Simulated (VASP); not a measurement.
# Tl with LDA: from relaxation to properties, part 2 of 2

Aim: relax Tl, then compute properties on the relaxed cell. The start is a computed cell from the Materials Project.

VASP 6.6.1; LDA; plane waves and PAW (Tl_d).

So far. Step 4 (Single point with fields (LDA)): In this run the pressure is 0.23 GPa, small enough to go on. Step 5 (Band structure (LDA)): There is no gap at this level. The relaxed cell has a = 3.425, c = 10.718 Å (conventional setting).

## 6. Density of states (LDA) (continued)

With tetrahedra the forces and stress of a metal are not exact derivatives of the energy.

This step gave:

| Item | Value |
| --- | --- |
| irreducible k-points | 32 |
| free energy (TOTEN) | -11.70 eV |
| Fermi energy | 6.791 eV |
| pressure | 0.003705 GPa |
| DOS at the Fermi level | 2.268 states/eV/cell |

The density of states has structure finer than the step of the table below, so its rows give means over 0.5 eV, whole bins alone (the curve runs from -12.0 to 3.58 eV). Peaks (eV: height): total -11.55: 62.5, -11.44: 49.5, -11.15: 62.9, -10.99: 50.9; Tl d -11.55: 59.2, -11.44: 47.1, -11.15: 60.8, -10.99: 49.9.

States under -12.0 eV and over 3.6 eV are left out. Table of density of states by energy, zero at the Fermi level; means over each step; values in states/eV/cell:

```csv
energy (eV),total,Tl d
-11.5,42.3,40.0
-11.0,29.6,28.7
-10.5,0.0129,0
-10.0,0.333,0.00334
-9.5,0.492,0.0108
-9.0,0.653,0.0200
-8.5,0.771,0.0286
-8.0,0.877,0.0368
-7.5,1.06,0.0473
-7.0,1.15,0.0545
-6.5,1.23,0.0610
-6.0,1.55,0.0812
-5.5,1.82,0.0943
-5.0,1.63,0.0788
-4.5,1.72,0.0732
-4.0,2.51,0.0780
-3.5,0.321,0.00740
-3.0,0.00240,0
-2.5,0.254,0.00432
-2.0,0.877,0.0204
-1.5,1.61,0.0481
-1.0,2.07,0.0686
-0.5,2.39,0.0820
0.0,1.68,0.0595
0.5,1.53,0.0574
1.0,1.67,0.0752
1.5,2.04,0.101
2.0,2.06,0.109
2.5,2.03,0.110
3.0,1.97,0.117
```

The finer mesh and the other smearing move the Fermi level by +0.01 eV from the 8×8×2 run, a small shift, which tests the Fermi level alone.

## 7. Core levels (LDA)

ICORELEVEL = 1 prints the core eigenvalues in the potential of the ground state.

The input, INCAR:

```
SYSTEM = Tl
PREC = Accurate
ENCUT = 400
EDIFF = 1E-06
NELM = 100
ISMEAR = -1
SIGMA = 0.05
LREAL = .FALSE.
ALGO = Normal
GGA = CA
NBANDS = 32
LORBIT = 11
LWAVE = .FALSE.
LCHARG = .FALSE.
KPAR = 2
ICORELEVEL = 1
```

The input, POSCAR:

```
Tl
1.0
    3.4249901296      0.0000000000      0.0000000000
   -1.7124950648      2.9661284598      0.0000000000
    0.0000000000      0.0000000000     10.7182604934
Tl
4
Direct
    0.6666666667      0.3333333333      0.7500000000
    0.0000000000      0.0000000000      0.5000000000
    0.3333333333      0.6666666667      0.2500000000
    0.0000000000      0.0000000000      0.0000000000
```

The input, KPOINTS:

```
Automatic mesh
0
Gamma
8 8 2
0 0 0
```

The projector-augmented-wave data sets are Tl_d (LDA family, release 64).

Command:

```
$ mpirun -np 2 vasp_std
```

The job ended after 6.8 s (2 MPI ranks of Intel Xeon 6975P-C (Granite Rapids), shared host; peak memory 0.33 GiB; 12 s of CPU time).

These are scalar-relativistic Kohn-Sham levels of the ground state, with no core hole, so they are not binding energies.

This step gave:

```yaml
bands: 32
irreducible_k_points: 20
free_energy_toten: -11.53 eV
fermi_energy: 6.782 eV
pressure: 0.2298 GPa
```

Kohn-Sham core levels. Core levels, by row, the first 40 of 48 rows:

```csv
atom,shell,level below the Fermi level (eV)
Tl1,1s,84976
Tl1,2s,15140
Tl1,2p,13041
Tl1,3s,3613
Tl1,3p,3008
Tl1,3d,2379
Tl1,4s,802.2
Tl1,4p,603.5
Tl1,4d,370
Tl1,4f,110.5
Tl1,5s,126.2
Tl1,5p,71.63
Tl2,1s,84976
Tl2,2s,15140
Tl2,2p,13041
Tl2,3s,3613
Tl2,3p,3008
Tl2,3d,2379
Tl2,4s,802.3
Tl2,4p,603.5
Tl2,4d,370
Tl2,4f,110.6
Tl2,5s,126.3
Tl2,5p,71.67
Tl3,1s,84976
Tl3,2s,15140
Tl3,2p,13041
Tl3,3s,3613
Tl3,3p,3008
Tl3,3d,2379
Tl3,4s,802.2
Tl3,4p,603.5
Tl3,4d,370
Tl3,4f,110.5
Tl3,5s,126.2
Tl3,5p,71.63
Tl4,1s,84976
Tl4,2s,15140
Tl4,2p,13041
Tl4,3s,3613
```

Atoms of one element give levels within 0.1 eV of each other.

## 8. Zone-centre phonons (LDA)

Zone-centre modes test whether the atoms sit at a minimum within this cell. IBRION = 8 takes the force constants from linear response, which needs tightly converged orbitals.

The input, INCAR:

```
SYSTEM = Tl
PREC = Accurate
ENCUT = 400
EDIFF = 1E-08
NELM = 100
ISMEAR = 1
SIGMA = 0.2
LREAL = .FALSE.
ALGO = Normal
GGA = CA
NBANDS = 32
LORBIT = 11
LWAVE = .FALSE.
LCHARG = .FALSE.
KPAR = 2
IBRION = 8
ISIF = 2
```

POSCAR is that of step 7.

The input, KPOINTS:

```
Automatic mesh
0
Gamma
13 13 4
0 0 0
```

Command:

```
$ mpirun -np 2 vasp_std
```

Wall time 5 min (2 MPI ranks); peak memory 2 GiB; 9.9 min of CPU time.

Energies printed during the response cycles are not total energies of the cell.

Numbers from this step:

```yaml
irreducible_k_points: 63
pressure_of_the_cell: -0.1064 GPa
largest_force_of_the_cell: 0 eV/Å
fermi_energy: 6.807 eV
```

Modes at Γ:

```csv
mode,frequency (cm⁻¹),symmetry
1,-0.1,acoustic
2,-0.1,acoustic
3,0.0,acoustic
4,15.5,E2g
5,15.5,E2g
6,18.7,E2u
7,18.7,E2u
8,24.8,E1u
9,24.8,E1u
10,54.9,Bu
11,60.6,Bg
12,92.9,A2u
```

Displacements in mode 5 (15.5 cm⁻¹), the largest set to 1:
```
Tl1 -1.00  0.00  0.00
Tl2  0.00  0.00  0.00
Tl3  1.00  0.00  0.00
Tl4  0.00  0.00  0.00
```

Displacements in mode 12 (92.9 cm⁻¹), the largest set to 1:
```
Tl1  0.00  0.00 -1.00
Tl2  0.00  0.00  1.00
Tl3  0.00  0.00 -1.00
Tl4  0.00  0.00  1.00
```

The three acoustic modes lie within 0.1 cm⁻¹ of zero, and all others are real. By the characters of their eigenvectors the optical modes sort into (cm⁻¹) Raman active: E2g 16; infrared active: E1u 25, A2u 93; silent: E2u 19, Bu 55, Bg 61. B labels carry no number here, since it depends on the setting of the axes. With a centre of inversion no mode is active in both.

## 9. What came out

```yaml
relaxed_volume: 27.22 Å³/atom
relaxed_conventional_cell_a_b_c: 3.425, 3.425, 10.718 Å; angles 90.0, 90.0, 120.0°
space_group_after_relaxing_within_0p02_a: P6_3/mmc (No. 194)
band_gap: none, a metal
dos_at_the_fermi_level: 2.27 states/eV/cell
shallowest_level_of_the_frozen_cores: Tl1 5p, 71.6 eV deep
highest_zone_centre_mode: 92.9 cm⁻¹
```

**Reading.** With LDA, Tl relaxes to 27.22 Å³/atom in space group P6_3/mmc (held by the symmetry of the run) and comes out as a metal. Band structure (LDA): Of the bands kept, 5 cross the Fermi level on this path. Zone-centre phonons (LDA): The highest mode in this list at Γ lies at 92.9 cm⁻¹. Spin-orbit coupling is left out, and with elements this heavy it would split and shift bands near the Fermi level. The k-sampling is coarse for a metal, so the Fermi level, pressures and the shape of the cell carry errors. Modes at Γ alone can't show that the crystal is stable at other wave vectors. No search among competing phases was made. All values are for a static lattice at zero temperature.

[Lines on the potential files, build, host, timing and source positions are cut from VASP's logs without a mark.]

[Logs are printed without paths, hosts, clocks, repeated set-up lines and the standing remarks that a program may print on its own settings, such as how far it seeks lower states.]

[Hosts, paths, dates, database ids (printed as entryN), source tags and the programs' standing remarks are cut or masked in the printed files.]

[A measured line is paired with the nearest computed mode of its activity, which favours agreement.]

[In band tables of VASP the shares of atoms and orbitals are scaled to a sum of 1 inside the atoms' spheres.]
